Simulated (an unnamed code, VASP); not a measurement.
# Cross-check of Ti3Zn2O8 (P4_332) between VASP and the unnamed code, part 2 of 2

Wanted: the spread between two codes on one cell, functional and k mesh. Of the first pair: The structure shown is the start of the unnamed-code relaxation below; VASP solves that cell, so the two are compared at the walk's first step.

VASP 6.6.1 and the unnamed code.

So far: Set-up; the unnamed code: relaxation, r2SCAN.

### Step 3. VASP: single point, r2SCAN, start cell, pair 1

Level of this step: r2SCAN, no spin polarisation; plane waves and PAW (Ti_sv, Zn, O) (VASP).

The same cell, functional, mesh and smearing now go to VASP, with its own data sets.

Lines of VASP's logs that name or quote its potential files are left out.

Contents of INCAR:

```
SYSTEM = Ti3Zn2O8
PREC = Accurate
ENCUT = 580
EDIFF = 1E-06
NELM = 120
ISMEAR = -1
SIGMA = 0.01
LREAL = Auto
ALGO = Normal
METAGGA = R2SCAN
LASPH = .TRUE.
NBANDS = 256
LORBIT = 11
LWAVE = .FALSE.
LCHARG = .FALSE.
ISIF = 2
GGA_COMPAT = .FALSE.
EFERMI = MIDGAP
LMIXTAU = .TRUE.
KPAR = 4
```

Contents of POSCAR:

```
Ti3Zn2O8
1.0
    8.3875740000      0.0000000000      0.0000000000
    0.0000000000      8.3875740000      0.0000000000
    0.0000000000      0.0000000000      8.3875740000
Ti Zn O
12 8 32
Direct
    0.6250000596      0.1360444331      0.1139556265
    0.6139556265      0.8750000000      0.8639556265
    0.6360444927      0.3860444331      0.3750000596
    0.3639556265      0.8860444331      0.1250000596
    0.8860444927      0.1250000000      0.3639556265
    0.1139556265      0.6250000000      0.1360444927
    0.3860444927      0.3750000000      0.6360444927
    0.8639556265      0.6139555669      0.8750000596
    0.1360444927      0.1139555669      0.6250000596
    0.3750000596      0.6360444331      0.3860444927
    0.8750000596      0.8639555669      0.6139556265
    0.1250000596      0.3639555669      0.8860444927
    0.2552142312      0.2552141716      0.2552142312
    0.0052142312      0.4947858284      0.5052142312
    0.4947858880      0.5052141716      0.0052142312
    0.5052142312      0.0052141716      0.4947858880
    0.7552142312      0.2447858284      0.7447858880
    0.2447858880      0.7447858284      0.7552142312
    0.7447858880      0.7552141716      0.2447858880
    0.9947858880      0.9947858284      0.9947858880
    0.1101243041      0.1434643974      0.8586268508
    0.6101243041      0.3565356026      0.1413732684
    0.1434644571      0.8586267912      0.1101243041
    0.8565356622      0.3586267912      0.3898758151
    0.8586268508      0.1101242445      0.1434644571
    0.6413732684      0.8898757555      0.6434644571
    0.3601243041      0.6086267913      0.6065356622
    0.8601243041      0.8913732088      0.3934644571
    0.6398758151      0.1086267912      0.8934644570
    0.8913732684      0.3934643974      0.8601243041
    0.8934644570      0.6398757555      0.1086268509
    0.3934644571      0.8601242445      0.8913732684
    0.6086268509      0.6065356026      0.3601243041
    0.6065356622      0.3601242445      0.6086268509
    0.1086268509      0.8934643974      0.6398758151
    0.3913732684      0.1065356025      0.1398758151
    0.1065356622      0.1398757555      0.3913732684
    0.1413732684      0.6101242445      0.3565356622
    0.3586268509      0.3898757555      0.8565356622
    0.6434644571      0.6413732088      0.8898758151
    0.3908831386      0.3908830790      0.3908831386
    0.1408831386      0.3591169210      0.6408831386
    0.6408831386      0.1408830790      0.3591169807
    0.3591169807      0.6408830790      0.1408831386
    0.1091169807      0.6091169210      0.8908831386
    0.8908831386      0.1091169210      0.6091169807
    0.6091169807      0.8908830790      0.1091169807
    0.8591169806      0.8591169210      0.8591169806
    0.1398758151      0.3913732088      0.1065356622
    0.8898758151      0.6434643975      0.6413732684
    0.3898758151      0.8565356025      0.3586268509
    0.3565356622      0.1413732087      0.6101243041
```

Contents of KPOINTS:

```
Automatic mesh
0
Gamma
3 3 3
0 0 0
```

The projector-augmented-wave data sets are Ti_sv, Zn and O (PBE family, release 64).

The run is started by

```console
$ mpirun -np 8 vasp_std
```

Numbers of over 12 decimals in the logs are rounded to 6 here.

What it wrote:

```text
[banner, memory and clock lines left out]
running    8 mpi-ranks, on    1 nodes
[...]
|                                                                             |
|           W    W    AA    RRRRR   N    N  II  N    N   GGGG   !!!           |
|           W    W   A  A   R    R  NN   N  II  NN   N  G    G  !!!           |
|           W    W  A    A  R    R  N N  N  II  N N  N  G       !!!           |
|           W WW W  AAAAAA  RRRRR   N  N N  II  N  N N  G  GGG   !            |
|           WW  WW  A    A  R   R   N   NN  II  N   NN  G    G                |
|           W    W  A    A  R    R  N    N  II  N    N   GGGG   !!!           |
|                                                                             |
|     For optimal performance we recommend to set                             |
|       NCORE = 2 up to number-of-cores-per-socket                            |
|     NCORE specifies how many cores store one orbital (NPAR=cpu/NCORE).      |
|     This setting can greatly improve the performance of VASP for DFT.       |
[...]
|               ----> ADVICE to this user running VASP <----                  |
|                                                                             |
|     You enforced a specific xc type in the INCAR file but a different       |
|     [... a line on the potential file left out ...]
|     I HOPE YOU KNOW WHAT YOU ARE DOING!                                     |
|                                                                             |

 LDA part: xc-table for (None), standard interpolation
 POSCAR, INCAR and KPOINTS ok, starting setup
[...]
entering main loop
       N       E                     dE             d eps       ncg     rms          rms(c)
DAV:   1     0.763035065944E+04    0.76304E+04   -0.21439E+05  2048   0.237E+03
DAV:   2     0.122013959492E+04   -0.64102E+04   -0.61682E+04  2048   0.722E+02
DAV:   3    -0.520963871467E+03   -0.17411E+04   -0.16390E+04  2328   0.319E+02
DAV:   4    -0.770247676602E+03   -0.24928E+03   -0.24719E+03  2616   0.127E+02
[...]
DAV:  22    -0.565290891067E+03   -0.55469E-05   -0.45906E-06  1840   0.618E-03    0.194E-03
DAV:  23    -0.565290894420E+03   -0.33531E-05   -0.95287E-07  1120   0.331E-03    0.120E-03
DAV:  24    -0.565290893749E+03    0.67142E-06   -0.40216E-07  1120   0.363E-03
   1 F= -.56529089E+03 E0= -.56529089E+03  d E =0.000000E+00
```

Parts of OUTCAR (step 3):

```text
  Total        0.4742237      0.4742237      0.4742237      0.0000000     -0.0000000     -0.0000000
  in kB        1.2876111      1.2876111      1.2876111      0.0000000     -0.0000000     -0.0000000
  external PRESSURE =       1.2876111 kB  Pullay stress =       0.0000000 kB

 POSITION                                       TOTAL-FORCE (eV/Angst)
 -----------------------------------------------------------------------------------
      5.24223      1.14108      0.95581         0.000000      0.023816     -0.023816
      5.14960      7.33913      7.24649        -0.023816     -0.000000     -0.023816
      5.33487      3.23798      3.14534         0.023816      0.023816     -0.000000
      3.05270      7.43176      1.04845        -0.023816      0.023816     -0.000000
      7.43176      1.04845      3.05270         0.023816     -0.000000     -0.023816
      0.95581      5.24223      1.14108        -0.023816     -0.000000      0.023816
      3.23798      3.14534      5.33487         0.023816     -0.000000      0.023816
      7.24649      5.14960      7.33913        -0.023816     -0.023816     -0.000000
      1.14108      0.95581      5.24223         0.023816     -0.023816     -0.000000
      3.14534      5.33487      3.23798         0.000000      0.023816      0.023816
      7.33913      7.24649      5.14960         0.000000     -0.023816     -0.023816
      1.04845      3.05270      7.43176         0.000000     -0.023816      0.023816
      2.14063      2.14063      2.14063         0.048189      0.048189      0.048189
      0.04373      4.15005      4.23752         0.048189     -0.048189      0.048189
[...]
-----------------------------------------------------------------------------------
    total drift:                               -0.000923      0.002746     -0.001129

  FREE ENERGIE OF THE ION-ELECTRON SYSTEM (eV)
  ---------------------------------------------------
  free  energy   TOTEN  =      -565.2908937489 eV

  energy  without entropy=     -565.2908937489  energy(sigma->0) =     -565.29089375

[... 3 further parts left out ...]
[key lines of the parts left out:]
E-fermi :   3.7864
```

This run has no spin polarisation, so a moment on Ti, if there is one, isn't seen.

### Step 4. Comparison

Known differences besides the potentials themselves: VASP keeps PBE cores, the unnamed code makes them for the functional; the cutoff is 500 eV in the unnamed code and 580 eV in VASP (PREC = Accurate, projectors in real space); in our runs with r2SCAN, forces from VASP's data set Ti_sv part from the unnamed code's all-electron ones, so neither program is the reference here. Total energies have different zeros and are not compared.

Forces on 7 of the 52 atoms, those with the largest forces and the largest differences (eV/Å; atoms numbered as in POSCAR):

```
atom        unnamed x, y, z           VASP x, y, z
 Ti1   0.000, 0.078, -0.078   0.000, 0.024, -0.024
 Ti2  -0.078, 0.000, -0.078  -0.024, 0.000, -0.024
 Ti3    0.078, 0.078, 0.000    0.024, 0.024, 0.000
 Ti4   -0.078, 0.078, 0.000   -0.024, 0.024, 0.000
 Ti5   0.078, 0.000, -0.078   0.024, 0.000, -0.024
 Ti6   -0.078, 0.000, 0.078   -0.024, 0.000, 0.024
 Ti7    0.078, 0.000, 0.078    0.024, 0.000, 0.024
```

The forces differ by 37 meV/Å r.m.s., which is 144.1 % of the r.m.s. force of 0.026 eV/Å (both taken over all components).

### Step 5. The unnamed code: relaxation, r2SCAN

This run makes the geometry at which the two programs are then compared. The cell compared in this pair holds 587.51 Å³, against 590.08 Å³ for the pair before.

The structure compared here is the end of the unnamed-code relaxation.

This is the run of step 2 again, met here at its other cell.

### Step 6. VASP: single point, r2SCAN, relaxed cell, pair 2

The same cell, functional, mesh and smearing now go to VASP, with its own data sets.

INCAR: that of step 3 with these lines changed.

```diff
@@ -2,3 +2,3 @@
 PREC = Accurate
-ENCUT = 580
+ENCUT = 660
 EDIFF = 1E-06
```

Contents of POSCAR:

```
Ti3Zn2O8
1.0
    8.3753812113      0.0000000000      0.0000000000
    0.0000000000      8.3753812113      0.0000000000
    0.0000000000      0.0000000000      8.3753812113
Ti Zn O
12 8 32
Direct
    0.6250000000      0.1370876724      0.1129123276
    0.6129123276      0.8750000000      0.8629123276
    0.6370876724      0.3870876724      0.3750000000
    0.3629123276      0.8870876724      0.1250000000
    0.8870876724      0.1250000000      0.3629123276
    0.1129123276      0.6250000000      0.1370876724
    0.3870876724      0.3750000000      0.6370876724
    0.8629123276      0.6129123276      0.8750000000
    0.1370876724      0.1129123276      0.6250000000
    0.3750000000      0.6370876724      0.3870876724
    0.8750000000      0.8629123276      0.6129123276
    0.1250000000      0.3629123276      0.8870876724
    0.2564853639      0.2564853639      0.2564853639
    0.0064853639      0.4935146361      0.5064853639
    0.4935146361      0.5064853639      0.0064853639
    0.5064853639      0.0064853639      0.4935146361
    0.7564853639      0.2435146361      0.7435146361
    0.2435146361      0.7435146361      0.7564853639
    0.7435146361      0.7564853639      0.2435146361
    0.9935146361      0.9935146361      0.9935146361
    0.1102045414      0.1430016185      0.8588177915
    0.6102045414      0.3569983815      0.1411822085
    0.1430016185      0.8588177915      0.1102045414
    0.8569983815      0.3588177915      0.3897954586
    0.8588177915      0.1102045414      0.1430016185
    0.6411822085      0.8897954586      0.6430016185
    0.3602045414      0.6088177915      0.6069983815
    0.8602045414      0.8911822085      0.3930016185
    0.6397954586      0.1088177915      0.8930016185
    0.8911822085      0.3930016185      0.8602045414
    0.8930016185      0.6397954586      0.1088177915
    0.3930016185      0.8602045414      0.8911822085
    0.6088177915      0.6069983815      0.3602045414
    0.6069983815      0.3602045414      0.6088177915
    0.1088177915      0.8930016185      0.6397954586
    0.3911822085      0.1069983815      0.1397954586
    0.1069983815      0.1397954586      0.3911822085
    0.1411822085      0.6102045414      0.3569983815
    0.3588177915      0.3897954586      0.8569983815
    0.6430016185      0.6411822085      0.8897954586
    0.3916009146      0.3916009146      0.3916009146
    0.1416009146      0.3583990854      0.6416009146
    0.6416009146      0.1416009146      0.3583990854
    0.3583990854      0.6416009146      0.1416009146
    0.1083990854      0.6083990854      0.8916009146
    0.8916009146      0.1083990854      0.6083990854
    0.6083990854      0.8916009146      0.1083990854
    0.8583990854      0.8583990854      0.8583990854
    0.1397954586      0.3911822085      0.1069983815
    0.8897954586      0.6430016185      0.6411822085
    0.3897954586      0.8569983815      0.3588177915
    0.3569983815      0.1411822085      0.6102045414
```

KPOINTS is that of step 3.

The run is started by

```console
$ mpirun -np 8 vasp_std
```

What it wrote:

```text
[banner, memory and clock lines left out]
running    8 mpi-ranks, on    1 nodes
[...]
[... a notice as in an earlier step ...]

 [... a notice as in an earlier step ...]

 LDA part: xc-table for (None), standard interpolation
 POSCAR, INCAR and KPOINTS ok, starting setup
[...]
entering main loop
       N       E                     dE             d eps       ncg     rms          rms(c)
DAV:   1     0.807149035227E+04    0.80715E+04   -0.23144E+05  2048   0.259E+03
DAV:   2     0.138271363182E+04   -0.66888E+04   -0.64447E+04  2048   0.776E+02
DAV:   3    -0.494010553602E+03   -0.18767E+04   -0.17533E+04  2376   0.339E+02
DAV:   4    -0.767338878767E+03   -0.27333E+03   -0.27105E+03  2568   0.136E+02
[...]
DAV:  22    -0.565409539582E+03   -0.45385E-05   -0.45585E-06  1904   0.621E-03    0.195E-03
DAV:  23    -0.565409542413E+03   -0.28314E-05   -0.72114E-07  1120   0.283E-03    0.111E-03
DAV:  24    -0.565409541928E+03    0.48518E-06   -0.36546E-07  1120   0.309E-03
   1 F= -.56540954E+03 E0= -.56540954E+03  d E =0.000000E+00
```

Parts of OUTCAR (step 6):

```text
  Total        3.1750104      3.1750104      3.1750104     -0.0000000      0.0000000     -0.0000000
  in kB        8.6584866      8.6584866      8.6584866     -0.0000000      0.0000000     -0.0000000
  external PRESSURE =       8.6584866 kB  Pullay stress =       0.0000000 kB

 POSITION                                       TOTAL-FORCE (eV/Angst)
 -----------------------------------------------------------------------------------
      5.23461      1.14816      0.94568         0.000000     -0.046138      0.046138
      5.13337      7.32846      7.22722         0.046138      0.000000      0.046138
      5.33585      3.24201      3.14077        -0.046138     -0.046138     -0.000000
      3.03953      7.42970      1.04692         0.046138     -0.046138     -0.000000
      7.42970      1.04692      3.03953        -0.046138      0.000000      0.046138
      0.94568      5.23461      1.14816         0.046138      0.000000     -0.046138
      3.24201      3.14077      5.33585        -0.046138      0.000000     -0.046138
      7.22722      5.13337      7.32846         0.046138      0.046138     -0.000000
      1.14816      0.94568      5.23461        -0.046138      0.046138     -0.000000
      3.14077      5.33585      3.24201         0.000000     -0.046138     -0.046138
      7.32846      7.22722      5.13337         0.000000      0.046138      0.046138
      1.04692      3.03953      7.42970         0.000000      0.046138     -0.046138
      2.14816      2.14816      2.14816         0.013493      0.013493      0.013493
      0.05432      4.13337      4.24201         0.013493     -0.013493      0.013493
[...]
-----------------------------------------------------------------------------------
    total drift:                               -0.000001      0.000001      0.000000

  FREE ENERGIE OF THE ION-ELECTRON SYSTEM (eV)
  ---------------------------------------------------
  free  energy   TOTEN  =      -565.4095419280 eV

  energy  without entropy=     -565.4095419280  energy(sigma->0) =     -565.40954193

[... 1 part as in an earlier step ...]

[... 2 further parts left out ...]
[key lines of the parts left out:]
E-fermi :   3.8440
```

The run ends at a pressure of 0.87 GPa, with forces up to 0.075 eV/Å.

### Step 7. Differences

What differs besides the data sets and the points named for the pairs above, as far as they apply: the cutoff is 500 eV in the unnamed code and 660 eV in VASP (PREC = Accurate, projectors in real space). Total energies have different zeros and are not compared.

The two programs side by side:

```csv
quantity,unnamed code,VASP,difference
pressure (GPa),0.02,0.87,-0.85
gap on the k mesh (eV),3.137,3.155,-0.018
```

Forces on 7 of the 52 atoms, those with the largest forces and the largest differences (eV/Å; atoms numbered as in POSCAR):

| atom | unnamed code x, y, z | VASP x, y, z |
| --- | --- | --- |
| O25 | 0.000, 0.001, 0.000 | 0.015, 0.014, -0.072 |
| O26 | 0.000, -0.001, 0.000 | -0.015, -0.014, -0.072 |
| O27 | 0.001, 0.000, 0.000 | 0.014, 0.015, 0.072 |
| O28 | 0.001, 0.000, 0.000 | 0.014, -0.015, -0.072 |
| O30 | 0.000, 0.000, 0.001 | -0.015, -0.072, 0.014 |
| O31 | 0.000, -0.001, 0.000 | -0.072, -0.014, 0.015 |
| O32 | 0.000, 0.001, 0.000 | -0.072, 0.014, -0.015 |

The forces differ by 35 meV/Å r.m.s., where the r.m.s. force is 0.001 eV/Å in the unnamed code and 0.035 eV/Å in VASP: the atoms lie near their places of rest in the unnamed code, so a percentage would say little (all taken over all components). A gap on the mesh is an upper bound, since the band edges may lie between its points.

### Step 8. Outcome

```json
{"r.m.s. force difference (single point, r2SCAN, start cell, pair 1)": "37 meV/Å", "r.m.s. force difference (single point, r2SCAN, relaxed cell, pair 2)": "35 meV/Å", "difference in pressure (single point, r2SCAN, relaxed cell, pair 2)": "-0.85 GPa"}
```

**Reading.** The r.m.s. force difference is 37 meV/Å (single point, r2SCAN, start cell, pair 1), beyond the 12 meV/Å picked in this series as the mark of a large difference. What causes the difference of the single point, r2SCAN, start cell, pair 1 pair stays open here. What causes the difference of the single point, r2SCAN, relaxed cell, pair 2 pair stays open here. Such differences can come from data sets, numerical settings and the points named under the comparisons, not from the functional's error against experiment.

[Lines on the potential files, build, host, timing and source positions are cut from VASP's logs without a mark.]

[Logs are printed without paths, hosts, clocks, repeated set-up lines and the standing remarks that a program may print on its own settings, such as how far it seeks lower states.]

[Hosts, paths, dates, database ids (printed as entryN), source tags and the programs' standing remarks are cut or masked in the printed files.]

[VASP runs that did not converge can be left out without a line of their own.]
